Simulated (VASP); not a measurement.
# Dielectric function of TlCl

What does the band structure of TlCl give for its optical response? The cell is of the CsCl type, one of the forms listed for this formula. The start is a cell from a database of measured crystal structures.

Calculated with VASP 6.6.1; PBE; plane waves and PAW (Tl_d, Cl), in the first sound run; inputs show where later runs differ.

Report form: the programs' logs are mostly left out.

The database entry behind the starting cell differs from later determinations by our own check (0.1 to 0.3 % short, probably kX units), so it need not match the best structure at ambient conditions.

## (1) The structure

Symmetry: Pm-3m, No. 221, cubic system. Conventional cell: a = 3.834 Å, b = 3.834 Å, c = 3.834 Å, α = 90.00°, β = 90.00°, γ = 90.00°. Nearest to Tl lie 8 Cl at 3.32 Å. Cl has 8 Tl at 3.32 Å nearest. Farther neighbours and most contacts between anions are not listed.

## (2) Ground state

The ground state comes first.

File INCAR:

```
SYSTEM = TlCl
PREC = Accurate
ENCUT = 400
EDIFF = 1E-07
NELM = 100
ISMEAR = 0
SIGMA = 0.05
LREAL = .FALSE.
ALGO = Normal
GGA = PE
NBANDS = 16
LORBIT = 11
LWAVE = .FALSE.
LCHARG = .FALSE.
KPAR = 4
```

File POSCAR:

```
TlCl
1.0
    3.8340000000      0.0000000000      0.0000000000
    0.0000000000      3.8340000000      0.0000000000
    0.0000000000      0.0000000000      3.8340000000
Tl Cl
1 1
Direct
    0.0000000000      0.0000000000      0.0000000000
    0.5000000000      0.5000000000      0.5000000000
```

File KPOINTS:

```
Automatic mesh
0
Gamma
6 6 6
0 0 0
```

PAW data sets: Tl_d and Cl (PBE family, release 64).

Started as:

```
$ mpirun -np 4 vasp_std
```

The job ended after 3 s (4 MPI ranks of Intel Xeon 6975P-C (Granite Rapids), shared host; peak memory 0.6 GiB; 9.3 s of CPU time).

The gap is read on the k-mesh alone, so it is an upper bound where the band edges lie off the mesh.

Numbers from this step:

```
free energy (TOTEN)            : -6.004 eV
Fermi energy                   : 2.990 eV
pressure                       : 1.194 GPa
gap on the k-mesh              : 2.081 eV
least direct gap on the k-mesh : 2.081 eV
```

The cell has a gap of 2.08 eV on this mesh. Spin-orbit coupling is left out, which can shift or reorder these edges.

## (3) Spectrum

LOPTICS sums the direct transitions; the mesh is finer and NBANDS larger than for the ground state.

INCAR: that of step 2 with these lines changed.

```diff
@@ -10,4 +10,3 @@
 GGA = PE
-NBANDS = 16
-LORBIT = 11
+NBANDS = 36
 LWAVE = .FALSE.
@@ -15 +14,4 @@
 KPAR = 4
+LOPTICS = .TRUE.
+NEDOS = 2000
+CSHIFT = 0.1
```

POSCAR is that of step 2.

File KPOINTS:

```
Automatic mesh
0
Gamma
9 9 9
0 0 0
```

Started as:

```
$ mpirun -np 4 vasp_std
```

The job ended after 7 s (4 MPI ranks; peak memory 0.8 GiB; 25 s of CPU time).

These are independent-particle spectra without excitons or local fields, and fine structure depends on the mesh and on CSHIFT.

Numbers from this step:

| Property | Result |
| --- | --- |
| free energy (TOTEN) | -6.005 eV |
| Fermi energy | 2.810 eV |
| pressure | 1.188 GPa |
| gap on the k-mesh | 2.371 eV |
| least direct gap on the k-mesh | 2.371 eV |

The imaginary dielectric function, xx has structure finer than the step of the table below, so its rows give means over 1 eV, whole bins alone (the curve runs from 0 to 25.0 eV). Peaks (eV: height): 5.1: 12.9, 10.5: 2.90.

Absorption under the direct gap is the tail of the CSHIFT broadening, and fine structure depends on the mesh. Table of imaginary dielectric function, xx by photon energy; means over each step:

```
photon energy (eV)  imaginary dielectric function, xx
                 1                             0.0433
                 2                              0.318
                 3                               1.65
                 4                               4.37
                 5                               10.0
                 6                               6.74
                 7                               4.06
                 8                               3.53
                 9                               1.63
                10                               2.32
                11                               1.98
                12                               1.19
                13                               1.65
                14                               1.73
                15                               1.39
                16                               1.27
                17                               1.13
                18                              0.588
                19                              0.641
                20                              0.436
                21                              0.321
                22                              0.309
                23                              0.349
                24                              0.413
```

The real dielectric function, xx by photon energy:

| photon energy (eV) | real dielectric function, xx |
| --- | --- |
| 0 | 5.76 |
| 1 | 5.95 |
| 2 | 6.80 |
| 3 | 7.20 |
| 4 | 9.81 |
| 5 | 7.74 |
| 6 | -0.625 |
| 7 | -0.338 |
| 8 | -0.632 |
| 9 | -0.446 |
| 10 | 1.04 |
| 11 | -0.406 |
| 12 | 0.372 |
| 13 | 0.606 |
| 14 | 0.159 |
| 15 | -0.0622 |
| 16 | 0.143 |
| 17 | -0.301 |
| 18 | 0.107 |
| 19 | 0.357 |
| 20 | 0.162 |
| 21 | 0.422 |
| 22 | 0.566 |
| 23 | 0.744 |
| 24 | 0.692 |

## (4) Static response with local fields

Perturbation theory (LEPSILON) gives the dielectric tensor with local fields, and the Born charges.

File INCAR:

```
SYSTEM = TlCl
PREC = Accurate
ENCUT = 400
EDIFF = 1E-08
NELM = 100
ISMEAR = 0
SIGMA = 0.01
LREAL = .FALSE.
ALGO = Normal
GGA = PE
NBANDS = 16
LWAVE = .FALSE.
LCHARG = .FALSE.
KPAR = 4
LEPSILON = .TRUE.
```

POSCAR is that of step 3.

KPOINTS is that of step 3.

Started as:

```
$ mpirun -np 4 vasp_std
```

The job ended after 35 s (4 MPI ranks; peak memory 1.1 GiB).

Energies printed during the response cycles are not total energies of the cell. The dielectric response converges more slowly with the mesh than energies do, so tensor and charges may still move on a finer one.

Numbers from this step:

```yaml
fermi_energy: 2.723 eV
```

Electronic dielectric tensor with local fields:

```
5.31 0.00 0.00
0.00 5.31 0.00
0.00 0.00 5.31
```

Born effective charge (e), principal values of the symmetric part by kind of site:

| atom | atoms with these values | low | middle | high | mean |
| --- | --- | --- | --- | --- | --- |
| Tl1 | 1 | 2.03 | 2.03 | 2.03 | 2.03 |
| Cl2 | 1 | -2.03 | -2.03 | -2.03 | -2.03 |

In full for Tl1:

```
2.03 0.00 0.00
0.00 2.03 0.00
0.00 0.00 2.03
```

The mean electronic (clamped-ion) dielectric constant is 5.31.

## (5) Spectrum at PBE+SOC

This step: PBE, spin-orbit coupling; plane waves and PAW (Tl_d, Cl) (VASP 6.6.1).

The spectrum is made again with PBE and spin-orbit coupling, on a coarser mesh.

File INCAR:

```
SYSTEM = TlCl
PREC = Accurate
ENCUT = 400
EDIFF = 1E-07
NELM = 100
ISMEAR = 0
SIGMA = 0.05
LREAL = .FALSE.
ALGO = Normal
GGA = PE
LNONCOLLINEAR = .TRUE.
MAGMOM = 0 0 0 0 0 0
NBANDS = 72
GGA_COMPAT = .FALSE.
LASPH = .TRUE.
LSORBIT = .TRUE.
LWAVE = .FALSE.
LCHARG = .FALSE.
KPAR = 4
LOPTICS = .TRUE.
NEDOS = 2000
CSHIFT = 0.1
```

POSCAR is that of step 4.

File KPOINTS:

```
Automatic mesh
0
Gamma
7 7 7
0 0 0
```

Started as:

```
$ mpirun -np 4 vasp_ncl
```

It took 25 s on 4 MPI ranks; peak memory 1.4 GiB.

LASPH is switched on together with spin-orbit coupling, so the change from the scalar run holds both. VASP adds spin-orbit coupling inside the spheres on scalar-relativistic partial waves, which describe the 6p1/2 states imperfectly, so such gaps can be off by a tenth of an eV or more.

This step gave:

| Item | Value |
| --- | --- |
| free energy (TOTEN) | -6.184 eV |
| Fermi energy | 2.748 eV |
| pressure | 1.057 GPa |
| gap on the k-mesh | 2.270 eV |
| least direct gap on the k-mesh | 2.418 eV |

On-site spin-orbit energy by atom:

| atom | on-site spin-orbit energy (eV) |
| --- | --- |
| Tl1 | -0.359 |
| Cl2 | -0.004 |

The imaginary dielectric function, xx has structure finer than the step of the table below, so its rows give means over 0.5 eV, whole bins alone (the curve runs from 0 to 25.0 eV). Peaks (eV: height): 3.06: 4.52, 4.56: 11.7, 5.86: 9.48, 7.14: 4.97, 8.07: 4.82, 10.56: 2.90.

Absorption under the direct gap is the tail of the CSHIFT broadening, and fine structure depends on the mesh. The imaginary dielectric function, xx by photon energy; means over each step:

| photon energy (eV) | imaginary dielectric function, xx |
| --- | --- |
| 0.5 | 0.0209 |
| 1.0 | 0.0469 |
| 1.5 | 0.0896 |
| 2.0 | 0.235 |
| 2.5 | 0.890 |
| 3.0 | 2.69 |
| 3.5 | 3.31 |
| 4.0 | 4.38 |
| 4.5 | 10.9 |
| 5.0 | 7.66 |
| 5.5 | 6.27 |
| 6.0 | 8.29 |
| 6.5 | 4.15 |
| 7.0 | 3.80 |
| 7.5 | 3.71 |
| 8.0 | 3.89 |
| 8.5 | 2.53 |
| 9.0 | 1.49 |
| 9.5 | 1.83 |
| 10.0 | 2.31 |
| 10.5 | 2.54 |
| 11.0 | 2.11 |
| 11.5 | 1.45 |
| 12.0 | 1.30 |
| 12.5 | 1.26 |
| 13.0 | 1.84 |
| 13.5 | 1.48 |
| 14.0 | 1.61 |
| 14.5 | 1.86 |
| 15.0 | 1.44 |
| 15.5 | 1.39 |
| 16.0 | 1.30 |
| 16.5 | 1.20 |
| 17.0 | 0.892 |
| 17.5 | 0.682 |
| 18.0 | 0.759 |
| 18.5 | 0.675 |
| 19.0 | 0.618 |
| 19.5 | 0.433 |
| 20.0 | 0.512 |
| 20.5 | 0.455 |
| 21.0 | 0.289 |
| 21.5 | 0.308 |
| 22.0 | 0.293 |
| 22.5 | 0.370 |
| 23.0 | 0.388 |
| 23.5 | 0.392 |
| 24.0 | 0.476 |
| 24.5 | 0.425 |

Real dielectric function, xx against photon energy:

```
photon energy (eV)  real dielectric function, xx
               0.0                          5.92
               0.5                          5.98
               1.0                          6.14
               1.5                          6.46
               2.0                          7.10
               2.5                          7.35
               3.0                          9.47
               3.5                          8.47
               4.0                          9.48
               4.5                          7.19
               5.0                         0.298
               5.5                          3.45
               6.0                        -0.631
               6.5                         -1.07
               7.0                          1.31
               7.5                        -0.379
               8.0                         0.494
               8.5                        -0.563
               9.0                        -0.405
               9.5                         0.723
              10.0                         0.551
              10.5                         0.559
              11.0                        0.0658
              11.5                        -0.261
              12.0                         0.120
              12.5                         0.639
              13.0                         0.969
              13.5                         0.667
              14.0                         0.738
              14.5                         0.576
              15.0                        -0.240
              15.5                         0.176
              16.0                        -0.155
              16.5                       -0.0535
              17.0                       -0.0355
              17.5                        0.0543
              18.0                         0.113
              18.5                         0.203
              19.0                        0.0363
              19.5                         0.265
              20.0                         0.322
              20.5                         0.286
              21.0                         0.336
              21.5                         0.527
              22.0                         0.606
              22.5                         0.606
              23.0                         0.613
              23.5                         0.722
              24.0                         0.748
              24.5                         0.590
```

## (6) Results

- PBE, independent particles: eps xx at zero frequency 5.76, centre of weight of eps2 xx, over the range kept, at 8.69 eV, mesh 9×9×9
- PBE with spin-orbit coupling, independent particles: eps xx at zero frequency 5.92, centre of weight of eps2 xx, over the range kept, at 8.62 eV, mesh 7×7×7
- PBE, with local fields: eps 5.31, 5.31, 5.31

**Reading.** Local fields, and the bands above those summed, take the mean static value from 5.76 to 5.31. Excitons and quasiparticle shifts are absent, so the onset can't be set against measurement and its shape can differ.

[Lines on the potential files, build, host, timing and source positions are cut from VASP's logs without a mark.]

[Logs are printed without paths, hosts, clocks, repeated set-up lines and the standing remarks that a program may print on its own settings, such as how far it seeks lower states.]

[Hosts, paths, dates, database ids (printed as entryN), source tags and the programs' standing remarks are cut or masked in the printed files.]
